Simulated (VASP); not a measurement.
# Nb2SnC (P6_3/mmc) in VASP: notebook

Nb2SnC is run at these levels: PBEsol; tasks: single point.

Everything below comes from runs of VASP 6.6.1. Logs are shortened: lines on timing, memory, paths and dates and some standing lists are left out, and cuts for length are marked.

## (1) The cell of the first run

Symmetry: P6_3/mmc, No. 194, hexagonal system. The conventional cell has a = 3.326 Å, b = 3.326 Å, c = 13.950 Å, α = 90.00°, β = 90.00°, γ = 120.00°. Within 3.1 Å of Nb (site symmetry 3m) lie 3 C at 2.24 Å and 3 Nb at 3.02 Å and 3 Sn at 3.02 Å. Within 4.0 Å of Sn (site symmetry -6m2) lie 6 Nb at 3.02 Å and 6 Sn at 3.33 Å and 6 C at 3.98 Å. Within 3.0 Å of C (site symmetry -3m) lie 6 Nb at 2.24 Å.

## (2) Single point, PBEsol

File INCAR:

```
SYSTEM = Nb2SnC
PREC = Accurate
ENCUT = 520
EDIFF = 1E-6
ISMEAR = 0
SIGMA = 0.01
LREAL = .False.
LASPH = .True.
NELM = 80
ALGO = Normal
ISIF = 2
LWAVE = .False.
LCHARG = .False.
GGA = PS
NBANDS = 54
```

File KPOINTS:

```
regular mesh
0
Gamma
  9 9 2
  0 0 0
```

File POSCAR:

```
Nb2SnC
1.0
    3.3264150862      0.0000000000      0.0000000000
   -1.6632024773      2.8807566593      0.0000000000
    0.0000000000      0.0000000000     13.9497966990
Nb Sn C
4 2 2
Direct
    0.3333333333      0.6666666667      0.0833200000
    0.3333333333      0.6666666667      0.4166800000
    0.6666666667      0.3333333333      0.5833200000
    0.6666666667      0.3333333333      0.9166800000
    0.3333333333      0.6666666667      0.7500000000
    0.6666666667      0.3333333333      0.2500000000
    0.0000000000      0.0000000000      0.0000000000
    0.0000000000      0.0000000000      0.5000000000
```

Potentials or basis: VASP PAW PBE potentials, release 64 (Nb_sv, Sn_d, C).

Command:

```console
cat potpaw_PBE.64/Nb_sv/POTCAR potpaw_PBE.64/Sn_d/POTCAR potpaw_PBE.64/C/POTCAR > POTCAR
mpirun -np 1 vasp_std > vasp.out
```

OUTCAR:

```text
SYSTEM = Nb2SnC
   PREC = Accurate
   ENCUT = 520
   EDIFF = 1E-6
   ISMEAR = 0
   LREAL = .False.
   LASPH = .True.
   NELM = 80
   ISIF = 2
   GGA = PS

 ion  position               nearest neighbor table
   1  0.333  0.667  0.083-   7 2.24   7 2.24   7 2.24   4 3.02   4 3.02   4 3.02   6 3.02   6 3.02
                             6 3.02
   2  0.333  0.667  0.417-   8 2.24   8 2.24   8 2.24   3 3.02   3 3.02   3 3.02   6 3.02   6 3.02
                             6 3.02
   3  0.667  0.333  0.583-   8 2.24   8 2.24   8 2.24   2 3.02   2 3.02   2 3.02   5 3.02   5 3.02
                             5 3.02
   4  0.667  0.333  0.917-   7 2.24   7 2.24   7 2.24   1 3.02   1 3.02   1 3.02   5 3.02   5 3.02
                             5 3.02
   5  0.333  0.667  0.750-   3 3.02   4 3.02   3 3.02   4 3.02   3 3.02   4 3.02
   6  0.667  0.333  0.250-   1 3.02   2 3.02   1 3.02   2 3.02   1 3.02   2 3.02
   7  0.000  0.000  0.000-   1 2.24   4 2.24   4 2.24   1 2.24   4 2.24   1 2.24
   8  0.000  0.000  0.500-   2 2.24   3 2.24   3 2.24   2 2.24   3 2.24   2 2.24

  LATTYP: Found a hexagonal cell.
 ALAT       =     3.3264150862
 C/A-ratio  =     4.1936428069

  Lattice vectors:

 A1 = (   3.3264150862,   0.0000000000,   0.0000000000)
 A2 = (  -1.6632024773,   2.8807566593,   0.0000000000)
 A3 = (   0.0000000000,   0.0000000000,  13.9497966990)

Analysis of symmetry for initial positions (statically):
=====================================================================
 Subroutine PRICEL returns:
 Original cell was already a primitive cell.

 Routine SETGRP: Setting up the symmetry group for a
 hexagonal supercell.

 Subroutine GETGRP returns: Found 24 space group operations
 (whereof 12 operations were pure point group operations)
 out of a pool of 24 trial point group operations.

The static configuration has the point symmetry D_3d.
 The point group associated with its full space group is D_6h.

Analysis of symmetry for dynamics (positions and initial velocities):
=====================================================================
 Subroutine PRICEL returns:
 Original cell was already a primitive cell.

 Routine SETGRP: Setting up the symmetry group for a
 hexagonal supercell.

 Subroutine GETGRP returns: Found 24 space group operations
 (whereof 12 operations were pure point group operations)
 out of a pool of 24 trial point group operations.

The dynamic configuration has the point symmetry D_3d.
 The point group associated with its full space group is D_6h.

[... 115 lines left out ...]
   ISIF   =      2    stress and relaxation
   ISYM   =      2    0-nonsym 1-usesym 2-fastsym
   POTIM  = 0.5000    time-step for ionic-motion
   TEBEG  =    0.0;   TEEND  =   0.0 temperature during run
   PSTRESS=    0.0 pullay stress
   NELECT =      88.0000    total number of electrons
   NUPDOWN=      -1.0000    fix difference up-down
   EMIN   =  10.00;   EMAX   =-10.00  energy-range for DOS
   EFERMI =   0.00;   METHOD = LEGACY
   ISMEAR =     0;   SIGMA  =   0.01  broadening in eV -4-tet -1-fermi 0-gaus
   EFERMI_NEDOS =   21; number of points for ismear=-14 and -15
   IALGO  =     38    algorithm
   IMIX   =      4    mixing-type and parameters
     AMIX     =   0.40;   BMIX     =  1.00
     AMIX_MAG =   1.60;   BMIX_MAG =  1.00
  volume/ion in A,a.u.               =      16.71       112.76
  Fermi-wavevector in a.u.,A,eV,Ry     =   1.424138  2.691231 27.594917  2.028169
  Thomas-Fermi vector in A             =   2.544661
   LORBIT       =      0    0 simple, 1 ext, 2 COOP (PROOUT), +10 PAW based schemes
   GGA     = PS    functional components
   LHFCALC =     F    Hartree Fock is set to
   AEXX    =    0.0000 exact exchange contribution
   IVDW    =     0    specifies the selected vdW correction
   LEPSILON=     F    determine dielectric tensor
   LRPA    =     F    only Hartree local field effects (RPA)
 non-spin polarized calculation
 Gauss-broadening in eV      SIGMA  =   0.01
  energy-cutoff  :      520.00
  volume of cell :      133.68
 maximum number of plane-waves:      3651
 NGX is ok and might be reduce to    28
   NGX = 13   NGY = 13   NGZ = 51

 number of electron      87.9999993 magnetization

 Free energy of the ion-electron system (eV)
  ---------------------------------------------------
  ext. energy  EPLUGINS =         0.00000000
  ---------------------------------------------------
  free energy    TOTEN  =       -75.41082003 eV

  energy without entropy =      -75.41075496  energy(sigma->0) =      -75.41078749

 E-fermi :  10.6043     XC(G=0): -12.0813

 val. band max:       10.5904863669   @ k =   0.1111   0.1111   0.0000
 cond. band min:      10.6201371902   @ k =   0.4444   0.1111   0.5000
 fundamental gap:      0.0296508233
 Fermi energy:        10.6043150349

 k-point     1 :       0.0000    0.0000    0.0000
  band No.  band energies     occupation
      1     -44.6582      2.00000
      2     -44.6580      2.00000
      3     -44.5678      2.00000
      4     -44.5677      2.00000
      5     -21.0547      2.00000
      6     -21.0486      2.00000
[... 1357 lines left out ...]
     53      13.5736      0.00000
     54      13.5767      0.00000

------------------------ aborting loop because EDIFF is reached ----------------------------------------

  FORCE on cell =-STRESS in cart. coord.  units (eV):
  Direction    XX          YY          ZZ          XY          YZ          ZX
  --------------------------------------------------------------------------------------
  -------------------------------------------------------------------------------------
  Total      -11.2458250    -11.2457991    -10.2079309     -0.0000198      0.0000000      0.0000000
  in kB     -134.7879312   -134.7876215   -122.3481504     -0.0002370      0.0000000      0.0000000
  external PRESSURE =    -130.6412344 kB  Pullay stress =       0.0000000 kB

 VOLUME and BASIS-vectors are now :
 -----------------------------------------------------------------------------
  energy-cutoff  :      520.00
  volume of cell :      133.68
      direct lattice vectors                 reciprocal lattice vectors
     3.326415086  0.000000000  0.000000000     0.300623937  0.173564982  0.000000000
    -1.663202477  2.880756659  0.000000000     0.000000000  0.347131021  0.000000000
     0.000000000  0.000000000 13.949796699     0.000000000  0.000000000  0.071685633

 POSITION                                       TOTAL-FORCE (eV/Angst)
 -----------------------------------------------------------------------------------
      0.00000      1.92050      1.16230         0.000000     -0.000000     -1.026656
      0.00000      1.92050      5.81260         0.000000     -0.000000      1.026656
      1.66321      0.96025      8.13720        -0.000000     -0.000000     -1.026656
      1.66321      0.96025     12.78750        -0.000000     -0.000000      1.026656
      0.00000      1.92050     10.46235         0.000000      0.000000      0.000000
      1.66321      0.96025      3.48745        -0.000000      0.000000      0.000000
      0.00000      0.00000      0.00000        -0.000000     -0.000000      0.000000
      0.00000      0.00000      6.97490        -0.000000     -0.000000      0.000000
 -----------------------------------------------------------------------------------
    total drift:                               -0.000000      0.000000     -0.000000

  FREE ENERGIE OF THE ION-ELECTRON SYSTEM (eV)
  ---------------------------------------------------
  free  energy   TOTEN  =       -75.4108200280 eV

  energy  without entropy=      -75.4107549582  energy(sigma->0) =      -75.41078749
```

Run time: 3.4 min. Hardware: 1 thread of AMD EPYC 7R43 (Zen 3), shared host; peak memory 0.31 GiB.

What came out:

```
Free energy            : -75.4108 eV
Pressure               : -13.1 GPa
Largest force          : 1.027 eV/Å
Band gap on the k mesh : zero (bands 44 and 45 overlap by 1.34 eV)
```

Forces in eV/Å, atoms in the order of the input:
```
Nb   0.000  0.000 -1.027
Nb   0.000  0.000  1.027
Nb   0.000  0.000 -1.027
Nb   0.000  0.000  1.027
Sn   0.000  0.000  0.000
Sn   0.000  0.000  0.000
C    0.000  0.000  0.000
C    0.000  0.000  0.000
```

Stress tensor (GPa, compression positive):
```
-13.48   0.00   0.00
  0.00 -13.48   0.00
  0.00   0.00 -12.23
```

Caveat: the cell stands under tension; the PAW data sets were made with another functional, which shifts forces and pressure a little; spin-orbit coupling is left out, which moves the levels of the heavy elements.

## (3) Single point, PBEsol

This run uses another cell than the first one, of 17.03 Å³/atom.

File INCAR:

```
ALGO = Normal ; EDIFF = 1E-6
ENCUT = 520 ; GGA = PS
ISIF = 2 ; ISMEAR = 0
LASPH = True ; LCHARG = True
LELF = True ; LREAL = False
LVHAR = True ; LWAVE = False
NBANDS = 54 ; NELM = 60
PREC = Accurate ; SIGMA = 0.01
```

File KPOINTS:

```
k-points
0
Gamma
  9 9 2
```

POSCAR, as its differences from that of step 2:

```diff
@@ -2,5 +2,5 @@
 1.0
-    3.3264150862      0.0000000000      0.0000000000
-   -1.6632024773      2.8807566593      0.0000000000
-    0.0000000000      0.0000000000     13.9497966990
+    3.3476030147      0.0000000000      0.0000000000
+   -1.6737964093      2.8991059225      0.0000000000
+    0.0000000000      0.0000000000     14.0386513029
 Nb Sn C
```

Potentials or basis: VASP PAW PBE potentials, release 64 (Nb_sv, Sn_d, C).

Command:

```console
cat potpaw_PBE.64/Nb_sv/POTCAR potpaw_PBE.64/Sn_d/POTCAR potpaw_PBE.64/C/POTCAR > POTCAR
mpirun -np 1 vasp_std > vasp.out
```

Wall time 3.4 min (1 thread of AMD EPYC 7R43 (Zen 3), shared host); peak memory 0.31 GiB.

Results (log left out):

| Quantity | Value |
| --- | --- |
| Free energy | -75.1808 eV |
| Pressure | -15.7 GPa |
| Largest force | 1.186 eV/Å |
| Band gap on the k mesh | zero (bands 44 and 45 overlap by 1.32 eV) |

Forces on the atoms (eV/Å):
```
Nb   0.000  0.000 -1.186
Nb   0.000  0.000  1.186
Nb   0.000  0.000 -1.186
Nb   0.000  0.000  1.186
Sn   0.000  0.000  0.000
Sn   0.000  0.000  0.000
C    0.000  0.000  0.000
C    0.000  0.000  0.000
```

Stress tensor (GPa, compression positive):
```
-16.07   0.00   0.00
  0.00 -16.07   0.00
  0.00   0.00 -15.06
```

Levels at points of the mesh, in eV from the Fermi level:
```tsv
k point	band 40	band 41	band 42	band 43	band 44	band 45	band 46	band 47	band 48	band 49
(0.00, 0.00, 0.00)	-0.72	-0.70	-0.70	-0.52	-0.28	0.48	0.48	0.73	0.73	1.82
(0.00, 0.00, 0.50)	-0.71	-0.71	-0.71	-0.38	-0.38	0.60	0.60	0.60	0.60	1.85
```

Caveat: the cell stands under tension; the PAW data sets were made with another functional, which shifts forces and pressure a little; spin-orbit coupling is left out, which moves the levels of the heavy elements.

The gap in the log of VASP goes by the Fermi energy; the results here count the filled bands.